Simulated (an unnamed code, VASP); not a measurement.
# AlCo in two plane-wave programs

Aim: how closely do two programs agree when they are given the same cell, functional and k mesh?

Method: plane waves, with VASP 6.6.1 beside it; relaxation of cell and atoms at PBEsol and relaxation of cell and atoms at r2SCAN with rVV10, in the unnamed code.

**1. The starting structure**

Symmetry: Pm-3m, No. 221, cubic system. The conventional cell has a = 2.819 Å, b = 2.819 Å, c = 2.819 Å, α = 90.00°, β = 90.00°, γ = 90.00°. Nearest to Al lie 8 Co at 2.44 Å. Co has 8 Al at 2.44 Å nearest. Farther neighbours are not listed.

**2. VASP: relaxation of cell and atoms, PBEsol**

The relaxed volume is the usual yardstick between codes: its relative difference is about their pressure difference at one cell divided by the bulk modulus.

Lines of VASP's logs that name or quote its potential files are left out.

Contents of INCAR:

```
SYSTEM = AlCo
PREC = Accurate
ENCUT = 520
EDIFF = 1E-06
NELM = 100
ISMEAR = -1
SIGMA = 0.05
LREAL = .FALSE.
ALGO = Normal
GGA = PS
NBANDS = 13
ISPIN = 2
MAGMOM = -0 0
LMAXMIX = 4
LORBIT = 11
LWAVE = .FALSE.
LCHARG = .FALSE.
KPAR = 4
IBRION = 2
NSW = 60
ISIF = 3
EDIFFG = -0.01
```

Contents of POSCAR:

```
AlCo
1.0
    2.8194032100      0.0000000000      0.0000000000
    0.0000000000      2.8194032100      0.0000000000
    0.0000000000      0.0000000000      2.8194032100
Al Co
1 1
Direct
    0.0000000000      0.0000000000      0.0000000000
    0.5000000000      0.5000000000      0.5000000000
```

Contents of KPOINTS:

```
Automatic mesh
0
Gamma
8 8 8
0 0 0
```

The projector-augmented-wave data sets are Al and Co (PBE family, release 64).

Started as:

```sh
> mpirun -np 4 vasp_std
```

Numbers of over 12 decimals in the logs are rounded to 6 here.

What it wrote:

```text
[banner, memory and clock lines left out]
running    4 mpi-ranks, on    1 nodes
 distrk:  each k-point on    1 cores,    4 groups
 distr:  one band on    1 cores,    1 groups

 POSCAR found type information on POSCAR AlCo
 POSCAR found :  2 types and       2 ions
|                                                                             |
|               ----> ADVICE to this user running VASP <----                  |
|                                                                             |
|     You enforced a specific xc type in the INCAR file but a different       |
|     [... a line on the potential file left out ...]
|     I HOPE YOU KNOW WHAT YOU ARE DOING!                                     |
|                                                                             |

 LDA part: xc-table for (Slater+PW92), standard interpolation
 POSCAR, INCAR and KPOINTS ok, starting setup
 FFT: planning ... GRIDC
 FFT: planning ... GRID_SOFT
 FFT: planning ... GRID
 WAVECAR not read
 entering main loop
       N       E                     dE             d eps       ncg     rms          rms(c)
DAV:   1     0.354571755325E+02    0.35457E+02   -0.52318E+03  1828   0.968E+02
DAV:   2    -0.133791177962E+02   -0.48836E+02   -0.44499E+02  1885   0.173E+02
DAV:   3    -0.149726887534E+02   -0.15936E+01   -0.15820E+01  2246   0.364E+01
DAV:   4    -0.149964489175E+02   -0.23760E-01   -0.23753E-01  2096   0.400E+00
DAV:   5    -0.149972581850E+02   -0.80927E-03   -0.80925E-03  2268   0.800E-01    0.136E+01
DAV:   6    -0.179143870623E+02   -0.29171E+01   -0.64897E+01  2090   0.104E+02    0.181E+01
DAV:   7    -0.131074635555E+02    0.48069E+01   -0.30128E+01  2095   0.659E+01    0.192E+00
DAV:   8    -0.130918150120E+02    0.15649E-01   -0.18031E-01  2056   0.304E+00    0.124E+00
DAV:   9    -0.130747866102E+02    0.17028E-01   -0.36600E-02  2284   0.211E+00    0.320E-01
DAV:  10    -0.130743544858E+02    0.43212E-03   -0.10988E-03  2501   0.409E-01    0.153E-01
DAV:  11    -0.130743364218E+02    0.18064E-04   -0.25618E-05  2334   0.408E-02    0.650E-02
DAV:  12    -0.130743308436E+02    0.55781E-05   -0.70523E-06  2224   0.295E-02    0.700E-03
DAV:  13    -0.130743305738E+02    0.26982E-06   -0.13023E-06  1145   0.134E-02
   1 F= -.13074331E+02 E0= -.13069987E+02  d E =-.130743E+02  mag=     0.0000
 curvature:   0.00 expect dE= 0.000E+00 dE for cont linesearch  0.000E+00
 trial: gam= 0.00000 g(F)=  0.000E+00 g(S)=  0.118E-02 ort = 0.000E+00 (trialstep = 0.100E+01)
 search vector abs. value=  0.118E-02
 bond charge predicted
       N       E                     dE             d eps       ncg     rms          rms(c)
DAV:   1    -0.130913871184E+02   -0.17056E-01   -0.19594E-01  2000   0.657E+00    0.118E+00
DAV:   2    -0.131213789149E+02   -0.29992E-01   -0.61968E-01  2100   0.978E+00    0.172E+00
DAV:   3    -0.130747210936E+02    0.46658E-01   -0.26278E-01  2070   0.658E+00    0.171E-01
DAV:   4    -0.130743282510E+02    0.39284E-03   -0.95670E-04  1920   0.235E-01    0.583E-02
DAV:   5    -0.130742907879E+02    0.37463E-04   -0.15841E-04  2737   0.130E-01    0.966E-03
DAV:   6    -0.130742920931E+02   -0.13052E-05   -0.33057E-06  1944   0.179E-02    0.298E-03
DAV:   7    -0.130742921332E+02   -0.40108E-07   -0.10950E-07   990   0.291E-03
   2 F= -.13074292E+02 E0= -.13069827E+02  d E =0.384406E-04  mag=    -0.0000
 trial-energy change:    0.000038  1 .order    0.000002   -0.001185    0.001189
 step:   0.4762(harm=  0.4992)  dis= 0.00000  next Energy=   -13.074609 (dE=-0.278E-03)
 bond charge predicted
       N       E                     dE             d eps       ncg     rms          rms(c)
DAV:   1    -0.130791987924E+02   -0.49067E-02   -0.53439E-02  2000   0.342E+00    0.608E-01
DAV:   2    -0.130866163343E+02   -0.74175E-02   -0.15832E-01  2090   0.500E+00    0.872E-01
DAV:   3    -0.130747388921E+02    0.11877E-01   -0.70685E-02  2080   0.336E+00    0.988E-02
DAV:   4    -0.130746029258E+02    0.13597E-03   -0.39935E-04  2097   0.184E-01    0.154E-02
DAV:   5    -0.130746005480E+02    0.23778E-05   -0.12874E-05  2683   0.276E-02    0.541E-03
DAV:   6    -0.130746004291E+02    0.11894E-06   -0.23892E-07  1051   0.571E-03
   3 F= -.13074600E+02 E0= -.13070199E+02  d E =-.269855E-03  mag=     0.0000
 curvature:  -0.25 expect dE=-0.116E-07 dE for cont linesearch -0.116E-07
 trial: gam=-0.00624 g(F)=  0.182E-63 g(S)=  0.467E-07 ort = 0.744E-05 (trialstep = 0.895E+00)
 search vector abs. value=  0.102E-09
 reached required accuracy - stopping structural energy minimisation
```

From OUTCAR (step 2):

```text
ion  position               nearest neighbor table
   1  0.000  0.000  0.000-   2 2.44   2 2.44   2 2.44   2 2.44   2 2.44   2 2.44   2 2.44   2 2.44

  LATTYP: Found a simple cubic cell.
 ALAT       =     2.8194032100

 Subroutine GETGRP returns: Found 48 space group operations
 (whereof 48 operations were pure point group operations)

The static configuration has the point symmetry O_h .

 Found     35 irreducible k-points:

   k-points           NKPTS =     35   k-points in BZ     NKDIM =     35   number of bands    NBANDS=     13

   dimension x,y,z NGX =    24 NGY =   24 NGZ =   24
   dimension x,y,z NGXF=    48 NGYF=   48 NGZF=   48

   ENCUT  =  520.0 eV  38.22 Ry    6.18 a.u.   5.24  5.24  5.24*2*pi/ulx,y,z

   NELECT =      12.0000    total number of electrons

 k-points in reciprocal lattice and weights: Automatic mesh
   0.00000000  0.00000000  0.00000000       0.002
   0.12500000  0.00000000  0.00000000       0.012
   0.25000000  0.00000000  0.00000000       0.012
   0.37500000  0.00000000  0.00000000       0.012
   0.50000000  0.00000000  0.00000000       0.006
   0.12500000  0.12500000  0.00000000       0.023
   0.25000000  0.12500000  0.00000000       0.047
   0.37500000  0.12500000  0.00000000       0.047
   0.50000000  0.12500000  0.00000000       0.023
[...]
0.50000000  0.50000000  0.37500000       0.012
   0.50000000  0.50000000  0.50000000       0.002

 average (electrostatic) potential at core
       1 -68.5244       2 -77.2799

 E-fermi :  10.8044

 spin component 1
 k-point     1 :       0.0000    0.0000    0.0000
  band No.  band energies     occupation
    ...
      2       7.7055      1.00000
      3       7.7055      1.00000
      4       9.9840      1.00000
      5       9.9840      1.00000
      6       9.9840      1.00000
      7      16.9291      0.00000
      8      16.9291      0.00000
      9      16.9291      0.00000
     10      19.6893      0.00000
     11      19.6893      0.00000
    ...

 k-point     2 :       0.1250    0.0000    0.0000
  band No.  band energies     occupation
    ...
      2       7.6666      1.00000
      3       7.7886      1.00000
      4       9.8263      1.00000
      5       9.8263      1.00000
      6      10.0011      1.00000
      7      14.8217      0.00000
      8      17.3433      0.00000
      9      17.3433      0.00000
     10      19.6423      0.00000
     11      21.5739      0.00000
    ...

 k-point     3 :       0.2500    0.0000    0.0000
  band No.  band energies     occupation
    ...
      2       7.2735      1.00000
      3       7.9979      1.00000
      4       9.4853      1.00000
      5       9.4853      1.00000
      6      10.0427      1.00000
      7      12.3997      0.00000
      8      18.4603      0.00000
      9      18.4603      0.00000
     10      19.5118      0.00000
     11      23.4744      0.00000
    ...

 k-point     4 :       0.3750    0.0000    0.0000
  band No.  band energies     occupation
    ...
      2       5.9401      1.00000
      3       8.2210      1.00000
      4       9.1861      1.00000
      5       9.1861      1.00000
      6      10.0846      1.00000
      7      11.2220      0.00024
      8      19.3524      0.00000
      9      20.0597      0.00000
     10      20.0597      0.00000
     11      24.6540      0.00000
    ...

 k-point     5 :       0.5000    0.0000    0.0000
  band No.  band energies     occupation
    ...
      2       4.0467      1.00000
      3       8.3180      1.00000
      4       9.0716      1.00000
      5       9.0716      1.00000
      6      10.1021      1.00000
      7      10.9903      0.02368
      8      19.2761      0.00000
      9      21.5633      0.00000
     10      21.5633      0.00000
     11      22.7937      0.00000
    ...

 k-point     6 :       0.1250    0.1250    0.0000
  band No.  band energies     occupation
    ...
      2       7.7253      1.00000
      3       7.7972      1.00000
      4       9.6405      1.00000
      5       9.8127      1.00000
      6       9.8817      1.00000
      7      14.7944      0.00000
      8      15.5639      0.00000
      9      17.7492      0.00000
     10      20.5723      0.00000
     11      22.7751      0.00000
    ...

  Total        0.0008036      0.0008036      0.0008036      0.0000000      0.0000000      0.0000000
  in kB        0.0571933      0.0571933      0.0571933      0.0000000      0.0000000      0.0000000
  external PRESSURE =       0.0571933 kB  Pullay stress =       0.0000000 kB

  energy-cutoff  :      520.00
  volume of cell :       22.51
      direct lattice vectors                 reciprocal lattice vectors
     2.823546481  0.000000000  0.000000000     0.354164526 -0.000000000  0.000000000
     0.000000000  2.823546481 -0.000000000    -0.000000000  0.354164526  0.000000000
    -0.000000000 -0.000000000  2.823546481    -0.000000000  0.000000000  0.354164526

 POSITION                                       TOTAL-FORCE (eV/Angst)
 -----------------------------------------------------------------------------------
      0.00000      0.00000      0.00000         0.000000     -0.000000      0.000000
      1.41177      1.41177      1.41177        -0.000000      0.000000      0.000000
 -----------------------------------------------------------------------------------
    total drift:                                0.000000     -0.000000     -0.000000

  FREE ENERGIE OF THE ION-ELECTRON SYSTEM (eV)
  ---------------------------------------------------
  free  energy   TOTEN  =       -13.0746004291 eV

  energy  without entropy=      -13.0657971500  energy(sigma->0) =      -13.07019879

 reached required accuracy - stopping structural energy minimisation

 total charge
# of ion       s       p       d       tot
------------------------------------------
    1        0.397   0.441   0.000   0.838
    2        0.446   0.532   7.533   8.510
--------------------------------------------------
tot          0.843   0.972   7.533   9.348

 magnetization (x)
# of ion       s       p       d       tot
------------------------------------------
    1       -0.000  -0.000   0.000  -0.000
    2        0.000   0.000   0.000   0.000
--------------------------------------------------
tot         -0.000   0.000   0.000   0.000

[... 2 further parts left out ...]
```

CONTCAR:

```
AlCo
   1.00000000000000
     2.8235464808149775    0.0000000000000000    0.0000000000000000
     0.0000000000000000    2.8235464808149775   -0.0000000000000000
    -0.0000000000000000   -0.0000000000000000    2.8235464808149775
  Al              Co
     1     1
Direct
     0.0000000000000000    0.0000000000000000    0.0000000000000000
     0.5000000000000000    0.5000000000000000    0.5000000000000000
```

This run allows spin, but its moments start at zero, where symmetry between the spins tends to hold them, although Co can carry a moment. LASPH is off, so gradient terms of the non-spherical density inside the spheres are left out; for open d or f shells this can shift gaps and moments. The PAW data sets were made with PBE, which is usual practice but a small mismatch for other functionals.

(Continued in part 2 of 2.)

[Lines on the potential files, build, host, timing and source positions are cut from VASP's logs without a mark.]

[Logs are printed without paths, hosts, clocks, repeated set-up lines and the standing remarks that a program may print on its own settings, such as how far it seeks lower states.]

[Hosts, paths, dates, database ids (printed as entryN), source tags and the programs' standing remarks are cut or masked in the printed files.]
